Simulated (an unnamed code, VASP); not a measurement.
# ZrS2: VASP beside the unnamed code, part 2 of 3

One calculation is typed for both programs; each brings its own data sets. How far apart do they land? The cell is taken from a series of runs on this material, whose earlier steps may have relaxed, scaled, displaced or heated it; both programs get it as it stands.

VASP 6.6.1 and the unnamed code.

So far: Starting point; the unnamed code: zone-centre phonons, LDA.

**3. VASP: zone-centre phonons, LDA**

Level of this step: LDA; plane waves and PAW (Zr_sv, S) (VASP).

The same cell, functional (in two slightly different forms) and mesh now go to VASP, with its own data sets.

Lines of VASP's logs that name or quote its potential files are left out.

File INCAR:

```
SYSTEM = ZrS2
PREC = Accurate
ENCUT = 500
EDIFF = 1E-08
NELM = 120
ISMEAR = 0
SIGMA = 0.01
LREAL = .FALSE.
ALGO = Normal
GGA = CA
NBANDS = 18
LASPH = .TRUE.
LORBIT = 11
LWAVE = .FALSE.
LCHARG = .FALSE.
ISIF = 2
IBRION = 8
LEPSILON = .TRUE.
GGA_COMPAT = .FALSE.
EFERMI = MIDGAP
KPAR = 2
```

File POSCAR:

```
ZrS2
1.0
    3.5959564154      0.0000000000      0.0000000000
   -1.7979782068      3.1141896071      0.0000000000
    0.0000000000      0.0000000000      5.6524280710
Zr S
1 2
Direct
    0.0000000000      0.0000000000      0.0000000000
    0.6666666667      0.3333333333      0.7431184460
    0.3333333333      0.6666666667      0.2568815540
```

File KPOINTS:

```
Automatic mesh
0
Gamma
9 9 6
0 0 0
```

Potentials, in the order of the species: Zr_sv and S (LDA family, release 64).

Command:

```
$ mpirun -np 2 vasp_std
```

The log of the run:

```text
[banner, memory and clock lines left out]
running    2 mpi-ranks, on    1 nodes
 distrk:  each k-point on    1 cores,    2 groups
 distr:  one band on    1 cores,    1 groups

 POSCAR found type information on POSCAR ZrS
 POSCAR found :  2 types and       3 ions
 LDA part: xc-table for (Slater(with rela. corr.)+CA(PZ))
 , standard interpolation
 POSCAR, INCAR and KPOINTS ok, starting setup
 FFT: planning ... GRIDC
 FFT: planning ... GRID_SOFT
 FFT: planning ... GRID
 WAVECAR not read
 entering main loop
       N       E                     dE             d eps       ncg     rms          rms(c)
DAV:   1     0.163770667957E+03    0.16377E+03   -0.11985E+04  2232   0.121E+03
DAV:   2    -0.158734859393E+02   -0.17964E+03   -0.17579E+03  2884   0.289E+02
DAV:   3    -0.250598222470E+02   -0.91863E+01   -0.91479E+01  3632   0.600E+01
DAV:   4    -0.253301216477E+02   -0.27030E+00   -0.27005E+00  3230   0.848E+00
DAV:   5    -0.253346783758E+02   -0.45567E-02   -0.45559E-02  3406   0.105E+00    0.177E+01
DAV:   6    -0.234945120081E+02    0.18402E+01   -0.61784E+00  2562   0.141E+01    0.844E+00
DAV:   7    -0.234048826374E+02    0.89629E-01   -0.57991E-01  3206   0.425E+00    0.388E+00
DAV:   8    -0.233989268864E+02    0.59558E-02   -0.81761E-02  2924   0.167E+00    0.717E-01
DAV:   9    -0.233972936050E+02    0.16333E-02   -0.98247E-03  2522   0.682E-01    0.448E-01
DAV:  10    -0.233973766810E+02   -0.83076E-04   -0.19060E-03  3010   0.324E-01    0.305E-01
DAV:  11    -0.233973119899E+02    0.64691E-04   -0.14528E-04  2810   0.958E-02    0.584E-02
DAV:  12    -0.233973134948E+02   -0.15049E-05   -0.28839E-05  2700   0.344E-02    0.258E-02
DAV:  13    -0.233973120545E+02    0.14403E-05   -0.63906E-06  2476   0.144E-02    0.769E-03
DAV:  14    -0.233973120622E+02   -0.77071E-08   -0.29445E-07  3356   0.303E-03    0.228E-03
DAV:  15    -0.233973120576E+02    0.46407E-08   -0.28433E-08  2382   0.104E-03
   1 F= -.23397312E+02 E0= -.23397312E+02  d E =0.000000E+00
 Linear response reoptimize wavefunctions to high precision
DAV:   1    -0.233973120587E+02   -0.11178E-08   -0.85144E-09  2768   0.538E-04
DAV:   2    -0.233973120587E+02    0.18190E-11   -0.10032E-10  1432   0.723E-05
 Linear response G [H, r] |phi>, progress :
  Direction:   1
       N       E                     dE             d eps       ncg     rms
RMM:   1    -0.937079119114E+02   -0.93708E+02    0.68725E+02  4758   0.164E+02
RMM:   2    -0.903815790678E+02    0.33263E+01   -0.34758E+01  4243   0.316E+01
RMM:   3    -0.922790408719E+02   -0.18975E+01   -0.11200E+01  5287   0.112E+01
RMM:   4    -0.926311601079E+02   -0.35212E+00   -0.32650E+00  5540   0.531E+00
RMM:   5    -0.926983592576E+02   -0.67199E-01   -0.61489E-01  5570   0.212E+00
RMM:   6    -0.927132650252E+02   -0.14906E-01   -0.12769E-01  5603   0.892E-01
RMM:   7    -0.927167511030E+02   -0.34861E-02   -0.67438E-02  5630   0.369E-01
RMM:   8    -0.927040111866E+02    0.12740E-01    0.12524E-01  5699   0.162E-01
RMM:   9    -0.927156621814E+02   -0.11651E-01   -0.21342E-02  5710   0.757E-02
RMM:  10    -0.927158132233E+02   -0.15104E-03   -0.15947E-02  5691   0.374E-02
RMM:  11    -0.927160374701E+02   -0.22425E-03   -0.40972E-03  5626   0.199E-02
RMM:  12    -0.927160331402E+02    0.43299E-05   -0.40747E-03  5553   0.115E-02
RMM:  13    -0.927160619895E+02   -0.28849E-04   -0.54024E-04  5489   0.772E-03
RMM:  14    -0.927160764715E+02   -0.14482E-04   -0.90725E-04  5363   0.579E-03
RMM:  15    -0.927160919570E+02   -0.15486E-04   -0.40302E-05  5213   0.490E-03
RMM:  16    -0.927161441749E+02   -0.52218E-04   -0.52337E-04  5027   0.444E-03
RMM:  17    -0.927161352202E+02    0.89547E-05   -0.36101E-04  4854   0.422E-03
RMM:  18    -0.927161521040E+02   -0.16884E-04   -0.63083E-04  4605   0.412E-03
RMM:  19    -0.927161435891E+02    0.85149E-05   -0.37219E-04  4457   0.406E-03
 Linear response G [H, r] |phi>, progress :
  Direction:   2
       N       E                     dE             d eps       ncg     rms
RMM:   1    -0.897149888231E+02   -0.89715E+02    0.73832E+02  4833   0.166E+02
RMM:   2    -0.910214975074E+02   -0.13065E+01   -0.37676E+01  4350   0.328E+01
RMM:   3    -0.929430664349E+02   -0.19216E+01   -0.12189E+01  5389   0.118E+01
RMM:   4    -0.933479551092E+02   -0.40489E+00   -0.35038E+00  5681   0.560E+00
RMM:   5    -0.934287891232E+02   -0.80834E-01   -0.72786E-01  5687   0.233E+00
RMM:   6    -0.934444298954E+02   -0.15641E-01   -0.14340E-01  5752   0.101E+00
RMM:   7    -0.934498402147E+02   -0.54103E-02   -0.84243E-03  5778   0.419E-01
RMM:   8    -0.934503169884E+02   -0.47677E-03    0.21279E-03  5862   0.187E-01
RMM:   9    -0.934501899848E+02    0.12700E-03   -0.11715E-03  5918   0.841E-02
RMM:  10    -0.934503126368E+02   -0.12265E-03    0.82819E-04  5939   0.410E-02
RMM:  11    -0.934502640963E+02    0.48540E-04   -0.20950E-03  5880   0.215E-02
RMM:  12    -0.934502781815E+02   -0.14085E-04    0.78814E-05  5786   0.123E-02
[...]
RMM:  11    -0.120161067791E+01   -0.24724E-04   -0.60204E-04  5123   0.108E-02    0.256E-03
RMM:  12    -0.120158753319E+01    0.23145E-04   -0.36217E-04  5338   0.587E-03    0.174E-03
RMM:  13    -0.120159661505E+01   -0.90819E-05   -0.99300E-05  5247   0.330E-03    0.810E-04
RMM:  14    -0.120159395098E+01    0.26641E-05   -0.11746E-04  5249   0.187E-03    0.546E-04
[...]
RMM:   3    -0.741814611474E+00   -0.26309E-02   -0.43159E-02  4376   0.791E-01    0.114E-01
RMM:   4    -0.744900468248E+00   -0.30859E-02   -0.11672E-02  5139   0.284E-01    0.941E-02
RMM:   5    -0.745200553825E+00   -0.30009E-03   -0.27336E-04  5251   0.666E-02    0.502E-02
RMM:   6    -0.745253024076E+00   -0.52470E-04   -0.59248E-05  5017   0.359E-02    0.545E-03
RMM:   7    -0.745237733512E+00    0.15291E-04   -0.19943E-05  5450   0.158E-02    0.250E-03
RMM:   8    -0.745221368481E+00    0.16365E-04   -0.92035E-06  5757   0.921E-03    0.126E-03
RMM:   9    -0.745228757210E+00   -0.73887E-05   -0.66624E-06  5364   0.494E-03    0.266E-04
RMM:  10    -0.745225814006E+00    0.29432E-05    0.29844E-06  5853   0.301E-03    0.215E-04
RMM:  11    -0.745224856824E+00    0.95718E-06   -0.11446E-05  5727   0.204E-03    0.832E-05
RMM:  12    -0.745224375256E+00    0.48157E-06   -0.59267E-06  5809   0.149E-03    0.749E-05
RMM:  13    -0.745223964892E+00    0.41036E-06   -0.47932E-06  5765   0.114E-03    0.550E-05
RMM:  14    -0.745223275496E+00    0.68940E-06   -0.30432E-06  5656   0.919E-04    0.271E-05
RMM:  15    -0.745223154082E+00    0.12141E-06   -0.26387E-06  5726   0.749E-04    0.121E-05
RMM:  16    -0.745223262485E+00   -0.10840E-06   -0.23652E-06  5855   0.629E-04    0.285E-05
RMM:  17    -0.745223180938E+00    0.81547E-07   -0.24948E-06  5730   0.532E-04    0.346E-05
RMM:  18    -0.745223221446E+00   -0.40508E-07   -0.16335E-06  5736   0.459E-04    0.498E-05
RMM:  19    -0.745223221288E+00    0.15750E-09   -0.15702E-06  5693   0.402E-04    0.590E-05
RMM:  20    -0.745223215959E+00    0.53290E-08   -0.12368E-06  5328   0.355E-04    0.679E-05
RMM:  21    -0.745223220064E+00   -0.41046E-08   -0.11402E-06  5050   0.317E-04    0.765E-05
RMM:  22    -0.745223172084E+00    0.47980E-07   -0.87413E-07  5476   0.286E-04    0.778E-05
RMM:  23    -0.745223170918E+00    0.11662E-08   -0.77599E-07  5258   0.258E-04    0.835E-05
RMM:  24    -0.745223125998E+00    0.44920E-07   -0.70205E-07  5394   0.237E-04    0.833E-05
 first order change of Fermi-energy   0.22588E-05
 force on displaced ion       1 direction 3 :   0.000  -0.000 -14.802
 Born effective charge ion    1 direction 3 :  -0.000  -0.000   2.242
 Linear response progress:
  Degree of freedom:   3/  4
       N       E                     dE             d eps       ncg     rms          rms(c)
RMM:   1    -0.115617390130E+00   -0.11562E+00   -0.12702E-01 22786   0.177E+00
RMM:   2    -0.102596362521E+00    0.13021E-01   -0.10517E-02 17577   0.524E-01    0.136E-01
RMM:   3    -0.103101075966E+00   -0.50471E-03   -0.11204E-03 18386   0.172E-01    0.672E-02
RMM:   4    -0.103647539380E+00   -0.54646E-03   -0.45204E-04 18503   0.930E-02    0.183E-02
RMM:   5    -0.103656703951E+00   -0.91646E-05   -0.11557E-04 21139   0.364E-02    0.121E-02
RMM:   6    -0.103663293172E+00   -0.65892E-05   -0.26265E-05 21676   0.146E-02    0.423E-03
RMM:   7    -0.103673161391E+00   -0.98682E-05   -0.19989E-05 21774   0.641E-03    0.227E-03
RMM:   8    -0.103680382665E+00   -0.72213E-05   -0.12201E-05 22551   0.333E-03    0.534E-04
RMM:   9    -0.103677587259E+00    0.27954E-05   -0.50965E-06 22852   0.153E-03    0.305E-04
RMM:  10    -0.103678817737E+00   -0.12305E-05   -0.73028E-06 22751   0.837E-04    0.102E-04
RMM:  11    -0.103679115020E+00   -0.29728E-06   -0.80576E-07 23592   0.456E-04    0.449E-05
RMM:  12    -0.103679170164E+00   -0.55144E-07   -0.16685E-06 22981   0.260E-04    0.957E-06
RMM:  13    -0.103679191032E+00   -0.20868E-07   -0.49234E-07 23646   0.170E-04    0.762E-06
RMM:  14    -0.103679243410E+00   -0.52377E-07   -0.45486E-07 22641   0.128E-04    0.408E-06
RMM:  15    -0.103679240357E+00    0.30528E-08   -0.93593E-08 23037   0.107E-04    0.308E-06
 first order change of Fermi-energy  -0.26811E-04
 force on displaced ion       2 direction 1 :  -4.780  -0.000  -0.001
 Born effective charge ion    2 direction 1 :  -3.663  -0.000   0.000
 Linear response progress:
  Degree of freedom:   4/  4
       N       E                     dE             d eps       ncg     rms          rms(c)
RMM:   1    -0.136242992945E+00   -0.13624E+00   -0.11836E-01  5633   0.176E+00
RMM:   2    -0.122150202027E+00    0.14093E-01   -0.10376E-02  4262   0.514E-01    0.241E-01
RMM:   3    -0.122480031986E+00   -0.32983E-03   -0.12743E-03  4385   0.174E-01    0.141E-01
RMM:   4    -0.122732545263E+00   -0.25251E-03   -0.28229E-04  4709   0.691E-02    0.615E-02
RMM:   5    -0.122887496164E+00   -0.15495E-03   -0.82591E-05  4940   0.358E-02    0.131E-02
RMM:   6    -0.122858040164E+00    0.29456E-04   -0.19723E-05  5129   0.157E-02    0.605E-03
RMM:   7    -0.122849198224E+00    0.88419E-05   -0.16920E-05  5186   0.777E-03    0.244E-03
RMM:   8    -0.122852561805E+00   -0.33636E-05   -0.21394E-05  5377   0.359E-03    0.909E-04
RMM:   9    -0.122853728650E+00   -0.11668E-05   -0.52902E-06  5445   0.167E-03    0.362E-04
RMM:  10    -0.122855010401E+00   -0.12818E-05   -0.50179E-07  5347   0.950E-04    0.211E-04
RMM:  11    -0.122854401438E+00    0.60896E-06    0.72968E-07  5493   0.506E-04    0.699E-05
RMM:  12    -0.122854497887E+00   -0.96448E-07   -0.25524E-06  5483   0.291E-04    0.462E-05
RMM:  13    -0.122854522496E+00   -0.24609E-07   -0.41716E-07  5664   0.178E-04    0.213E-05
RMM:  14    -0.122854532300E+00   -0.98039E-08   -0.86989E-07  5345   0.128E-04    0.810E-06
RMM:  15    -0.122854565774E+00   -0.33473E-07   -0.39627E-07  5490   0.106E-04    0.240E-06
RMM:  16    -0.122854571720E+00   -0.59462E-08   -0.33535E-07  5445   0.934E-05    0.197E-06
RMM:  17    -0.122854570450E+00    0.12701E-08   -0.35993E-07  5200   0.884E-05    0.732E-07
RMM:  18    -0.122854568865E+00    0.15850E-08   -0.41580E-07  4850   0.862E-05    0.596E-07
RMM:  19    -0.122854569919E+00   -0.10547E-08   -0.37239E-07  4442   0.850E-05    0.513E-07
RMM:  20    -0.122854570738E+00   -0.81880E-09   -0.36463E-07  4111   0.845E-05    0.373E-07
RMM:  21    -0.122854570594E+00    0.14378E-09   -0.35565E-07  4055   0.843E-05    0.119E-07
RMM:  22    -0.122854570176E+00    0.41803E-09   -0.39210E-07  3906   0.842E-05    0.289E-07
RMM:  23    -0.122854570353E+00   -0.17659E-09   -0.26574E-07  3866   0.842E-05    0.103E-07
RMM:  24    -0.122854570408E+00   -0.54820E-10   -0.37733E-07  3816   0.841E-05    0.794E-08
 first order change of Fermi-energy  -0.20281E+00
 force on displaced ion       2 direction 3 :  -0.000   0.000  -9.791
 Born effective charge ion    2 direction 3 :   0.000  -0.000  -1.121
 Born effective charges drift removed
 Linear response finished
```

(Part 2 of 3 ends here.)

[Lines on the potential files, build, host, timing and source positions are cut from VASP's logs without a mark.]

[Logs are printed without paths, hosts, clocks, repeated set-up lines and the standing remarks that a program may print on its own settings, such as how far it seeks lower states.]

[Hosts, paths, dates, database ids (printed as entryN), source tags and the programs' standing remarks are cut or masked in the printed files.]

[VASP runs that did not converge can be left out without a line of their own.]
